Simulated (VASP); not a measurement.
# LiCr2O4 (P-1) in VASP: single point with PBEsol

Aim: the single point of LiCr2O4 with PBEsol.

Everything below comes from runs of VASP 6.6.1. Logs are shortened: lines on timing, memory, paths and dates and some standing lists are left out, and cuts for length are marked.

### 1 The cell of the first run

The typed cell holds 7 atoms: a = 2.930 Å, b = 5.145 Å, c = 5.255 Å, α = 69.88°, β = 89.99°, γ = 89.70°.

### 2 Single point, PBEsol, collinear spin, ferromagnetic start

INCAR reads:

```
SYSTEM = LiCr2O4
PREC     = Accurate       ! precision mode
ENCUT    = 520            ! plane-wave cutoff, eV
EDIFF    = 1E-7           ! SCF threshold, eV
ISMEAR   = 0              ! smearing method
SIGMA    = 0.1            ! smearing width, eV
LREAL    = .FALSE.        ! projectors in reciprocal space
LASPH    = .TRUE.         ! aspherical terms in the spheres
NELM     = 150            ! most SCF steps
ALGO     = Normal         ! electronic algorithm
ISIF     = 2              ! what is computed and relaxed
LWAVE    = .FALSE.        ! write WAVECAR
LCHARG   = .FALSE.        ! write CHGCAR
ISPIN    = 2              ! spin polarisation
MAGMOM   = 0 3 3 0 0 0 0  ! initial moments
LORBIT   = 11             ! projections on sites
LMAXMIX  = 4              ! l up to which the mixer works
GGA      = PS             ! functional
NBANDS   = 38             ! bands
```

KPOINTS reads:

```
Automatic mesh
0
G
  6 4 4
  0 0 0
```

POSCAR reads:

```
LiCr2O4
1.0
    2.9296307816      0.0000000000      0.0000000000
    0.0273075973      5.1446892784      0.0000000000
    0.0006921148      1.8079608694      4.9338133500
Li Cr O
1 2 4
Direct
    0.5000000000      0.5000000000      0.0000000000
    0.0000000000      0.5000000000      0.5000000000
    0.5000000000      0.0000000000      0.5000000000
    0.0021010000      0.7454380000      0.7119740000
    0.4963490000      0.2733340000      0.7032560000
    0.5036510000      0.7266660000      0.2967440000
    0.9978990000      0.2545620000      0.2880260000
```

Potentials or basis: VASP PAW PBE potentials, release 64 (Li_sv, Cr_pv, O).

Started as:

```console
$ cat potpaw_PBE.64/Li_sv/POTCAR potpaw_PBE.64/Cr_pv/POTCAR potpaw_PBE.64/O/POTCAR > POTCAR
$ mpirun -np 1 vasp_std > vasp.out
```

OUTCAR:

```text
SYSTEM = LiCr2O4
   PREC = Accurate
   ENCUT = 520
   EDIFF = 1E-7
   ISMEAR = 0
   LREAL = .FALSE.
   LASPH = .TRUE.
   NELM = 150
   ISIF = 2
   ISPIN = 2
   LORBIT = 11
   GGA = PS

 ion  position               nearest neighbor table
   1  0.500  0.500  0.000-   4 2.16   7 2.16   4 2.18   7 2.18   5 2.25   6 2.25
   2  0.000  0.500  0.500-   5 1.93   6 1.93   4 1.95   7 1.95   6 1.96   5 1.96   3 2.95   3 2.95
                             3 2.97   3 2.97
   3  0.500  0.000  0.500-   4 2.02   7 2.02   7 2.02   4 2.02   5 2.04   6 2.04   2 2.95   2 2.95
                             2 2.97   2 2.97
   4  0.002  0.745  0.712-   2 1.95   3 2.02   3 2.02   1 2.16   1 2.18
   5  0.496  0.273  0.703-   2 1.93   2 1.96   3 2.04   1 2.25
   6  0.504  0.727  0.297-   2 1.93   2 1.96   3 2.04   1 2.25
   7  0.998  0.255  0.288-   2 1.95   3 2.02   3 2.02   1 2.16   1 2.18

  LATTYP: Found a triclinic cell.
 ALAT       =     5.1447617512
 B/A-ratio  =     1.0213572247
 C/A-ratio  =     0.5694395432
 COS(alpha) =     0.0001317150
 COS(beta)  =     0.0053078449
 COS(gamma) =     0.3440652867

  Lattice vectors:

 A1 = (   0.0273075973,   5.1446892784,   0.0000000000)
 A2 = (   0.0006921148,   1.8079608694,   4.9338133500)
 A3 = (   2.9296307816,   0.0000000000,   0.0000000000)

Analysis of symmetry for initial positions (statically):
=====================================================================
 Subroutine PRICEL returns:
 Original cell was already a primitive cell.

 Routine SETGRP: Setting up the symmetry group for a
 triclinic supercell.

 Subroutine GETGRP returns: Found  2 space group operations
 (whereof  2 operations were pure point group operations)
 out of a pool of  2 trial point group operations.

The static configuration has the point symmetry S_2 .

Analysis of symmetry for dynamics (positions and initial velocities):
=====================================================================
 Subroutine PRICEL returns:
 Original cell was already a primitive cell.

 Routine SETGRP: Setting up the symmetry group for a
 triclinic supercell.

 Subroutine GETGRP returns: Found  2 space group operations
 (whereof  2 operations were pure point group operations)
 out of a pool of  2 trial point group operations.

The dynamic configuration has the point symmetry S_2 .

Analysis of structural, dynamic, and magnetic symmetry:
=====================================================================
 Subroutine PRICEL returns:
 Original cell was already a primitive cell.

 Routine SETGRP: Setting up the symmetry group for a
 triclinic supercell.
[... 157 lines left out ...]
  ---------------------------------------------------
  ext. energy  EPLUGINS =         0.00000000
  ---------------------------------------------------
  free energy    TOTEN  =       -56.93535191 eV

  energy without entropy =      -56.90663849  energy(sigma->0) =      -56.92099520

 E-fermi :   4.1645     XC(G=0): -10.8808

 val. band max:        4.1643690110   @ k =   0.1667  -0.2500   0.2500
 cond. band min:       4.1651255154   @ k =   0.3333  -0.0000   0.0000
 fundamental gap:      0.0007565043
 Fermi energy:         4.1644863498

 spin component 1

 k-point     1 :       0.0000    0.0000    0.0000
  band No.  band energies     occupation
      1     -40.3970      1.00000
      2     -40.3714      1.00000
      3     -40.2787      1.00000
      4     -40.2580      1.00000
      5     -40.1732      1.00000
      6     -40.1647      1.00000
[... 949 lines left out ...]
     36      11.9529      0.00000
     37      13.2731      0.00000

 [... further k-points ...]

 spin component 2

 k-point     1 :       0.0000    0.0000    0.0000
  band No.  band energies     occupation
      1     -39.9782      1.00000
      2     -38.0455      1.00000
      3     -37.9735      1.00000
      4     -37.9214      1.00000
      5     -37.5440      1.00000
      6     -37.4584      1.00000
[... 949 lines left out ...]
     36      13.2144      0.00000
     37      13.5789      0.00000

 [... further k-points ...]

 [bands above 37 left out]

------------------------ aborting loop because EDIFF is reached ----------------------------------------

  FORCE on cell =-STRESS in cart. coord.  units (eV):
  Direction    XX          YY          ZZ          XY          YZ          ZX
  --------------------------------------------------------------------------------------
  -------------------------------------------------------------------------------------
  Total       -5.5443757     -6.3558887     -4.3089176     -0.2969546      0.0382075      0.1908789
  in kB     -119.4561407   -136.9405637    -92.8376240     -6.3980239      0.8231985      4.1125752
  external PRESSURE =    -116.4114428 kB  Pullay stress =       0.0000000 kB

 VOLUME and BASIS-vectors are now :
 -----------------------------------------------------------------------------
  energy-cutoff  :      520.00
  volume of cell :       74.36
      direct lattice vectors                 reciprocal lattice vectors
     2.929630782  0.000000000  0.000000000     0.341339942 -0.001811805  0.000616040
     0.027307597  5.144689278  0.000000000     0.000000000  0.194375199 -0.071227411
     0.000692115  1.807960869  4.933813350     0.000000000  0.000000000  0.202682982

 POSITION                                       TOTAL-FORCE (eV/Angst)
 -----------------------------------------------------------------------------------
      1.47847      2.57234      0.00000         0.000000     -0.000000     -0.000000
      0.01400      3.47633      2.46691         0.000000     -0.000000     -0.000000
      1.46516      0.90398      2.46691         0.000000     -0.000000     -0.000000
      0.02700      5.12227      3.51275        -0.015355      0.407984     -0.786494
      1.46207      2.67768      3.46973         0.117875     -0.363360     -0.839221
      1.49556      4.27497      1.46408        -0.117875      0.363360      0.839221
      2.93063      1.83038      1.42107         0.015355     -0.407984      0.786494
 -----------------------------------------------------------------------------------
    total drift:                                0.000000      0.000000     -0.000000

  FREE ENERGIE OF THE ION-ELECTRON SYSTEM (eV)
  ---------------------------------------------------
  free  energy   TOTEN  =       -56.9353519058 eV

  energy  without entropy=      -56.9066384949  energy(sigma->0) =      -56.92099520

 total charge

# of ion       s       p       d       tot
------------------------------------------
    1        2.009   0.040   0.000   2.049
    2        0.344   6.435   4.070  10.849
    3        0.285   6.325   4.003  10.613
    4        1.556   3.435   0.000   4.990
    5        1.564   3.410   0.000   4.974
    6        1.564   3.410   0.000   4.974
    7        1.556   3.435   0.000   4.990
--------------------------------------------------
tot          8.877  26.489   8.074  43.439

 magnetization (x)

# of ion       s       p       d       tot
------------------------------------------
    1       -0.000  -0.001   0.000  -0.001
    2        0.024   0.025   2.208   2.257
    3        0.026   0.024   2.609   2.659
    4       -0.000  -0.008   0.000  -0.009
    5       -0.001  -0.044   0.000  -0.045
    6       -0.001  -0.044   0.000  -0.045
    7       -0.000  -0.008   0.000  -0.009
--------------------------------------------------
tot          0.048  -0.056   4.817   4.808
```

stdout:

```text
POSCAR found type information on POSCAR LiCrO
 POSCAR found :  3 types and       7 ions
 scaLAPACK will be used
 -----------------------------------------------------------------------------
|                                                                             |
|                                                                             |
|     You enforced a specific xc type in the INCAR file but a different       |
|     I HOPE YOU KNOW WHAT YOU ARE DOING!                                     |
|                                                                             |
 -----------------------------------------------------------------------------

 LDA part: xc-table for (Slater+PW92), standard interpolation
 POSCAR, INCAR and KPOINTS ok, starting setup
 FFT: planning ... GRIDC
 FFT: planning ... GRID_SOFT
 FFT: planning ... GRID
 WAVECAR not read
 entering main loop
```

It took 5.9 min on 1 thread of AMD EPYC 7R13 (Zen 3), shared host; peak memory 0.32 GiB.

Results:

```
Free energy                                           : -56.9354 eV
Largest force                                         : 0.922 eV/Å
Band gap on the k mesh                                : zero (filled and empty bands overlap)
Net moment                                            : 5.00 μB per cell
Site moments                                          : Li -0.00; Cr +2.26, +2.66; O -0.01, -0.04 (each value once) μB
Valence electrons inside the program's atomic spheres : Li 2.05; Cr 10.85, 10.61; O 4.99, 4.97 (each value once)
```

Forces in eV/Å, atoms in the order of the input:
```
Li   0.000  0.000  0.000
Cr   0.000  0.000  0.000
Cr   0.000  0.000  0.000
O   -0.015  0.408 -0.786
O    0.118 -0.363 -0.839
O   -0.118  0.363  0.839
O    0.015 -0.408  0.786
```

Levels at points of the mesh, in eV from the Fermi level:
Spin up:
| k point | band 26 | band 27 | band 28 | band 29 | band 30 | band 31 |
| --- | --- | --- | --- | --- | --- | --- |
| (0.00, 0.00, 0.00) | -1.10 | -0.54 | -0.20 | 0.13 | 2.33 | 2.44 |
| (0.50, 0.00, 0.00) | -0.41 | -0.24 | -0.13 | 0.16 | 1.83 | 2.34 |
| (0.00, 0.50, 0.00) | -0.44 | -0.34 | -0.06 | 0.16 | 1.70 | 2.18 |
| (0.50, 0.50, 0.00) | -0.54 | -0.51 | -0.30 | -0.01 | 2.11 | 2.25 |
| (0.00, 0.00, 0.50) | -0.95 | -0.54 | -0.17 | 0.24 | 2.18 | 2.35 |
| (0.50, 0.00, 0.50) | -0.40 | -0.26 | -0.25 | 0.09 | 1.85 | 2.00 |
| (0.00, 0.50, 0.50) | -0.44 | -0.35 | 0.10 | 0.29 | 1.54 | 2.16 |
| (0.50, 0.50, 0.50) | -0.54 | -0.51 | -0.30 | -0.05 | 2.40 | 2.46 |
Spin down:
```csv
k point,band 20,band 21,band 22,band 23,band 24,band 25,band 26,band 27
"(0.00, 0.00, 0.00)",-2.91,-1.97,-1.93,-1.85,1.04,1.39,1.41,2.28
"(0.50, 0.00, 0.00)",-3.65,-3.39,-2.87,-2.79,1.55,1.93,2.10,2.25
"(0.00, 0.50, 0.00)",-2.86,-2.45,-2.16,-1.79,1.40,1.48,1.95,2.31
"(0.50, 0.50, 0.00)",-3.08,-2.96,-2.91,-2.84,1.12,1.46,2.07,2.32
"(0.00, 0.00, 0.50)",-3.01,-2.76,-1.96,-1.94,1.24,1.39,1.41,2.29
"(0.50, 0.00, 0.50)",-3.54,-3.22,-2.58,-2.56,1.45,1.78,2.12,2.15
"(0.00, 0.50, 0.50)",-2.97,-2.50,-2.33,-1.95,1.34,1.44,1.96,2.38
"(0.50, 0.50, 0.50)",-3.11,-3.07,-2.86,-2.72,0.94,1.26,2.08,2.33
```

Caveat: the cutoff is under 1.25 times the usual one of these potentials, so pressure, stress and relaxed cells hold a basis-set (Pulay) error; the PAW data sets were made with another functional, which shifts forces and pressure a little; semilocal functionals often make such compounds metallic where correlation or magnetic order opens a gap, which also shifts bond lengths; only a ferromagnetic start was run, and an antiferromagnetic order may lie lower in energy. With open d or f shells a metallic result of PBEsol can be an artefact of self-interaction; +U or a hybrid may open a gap.
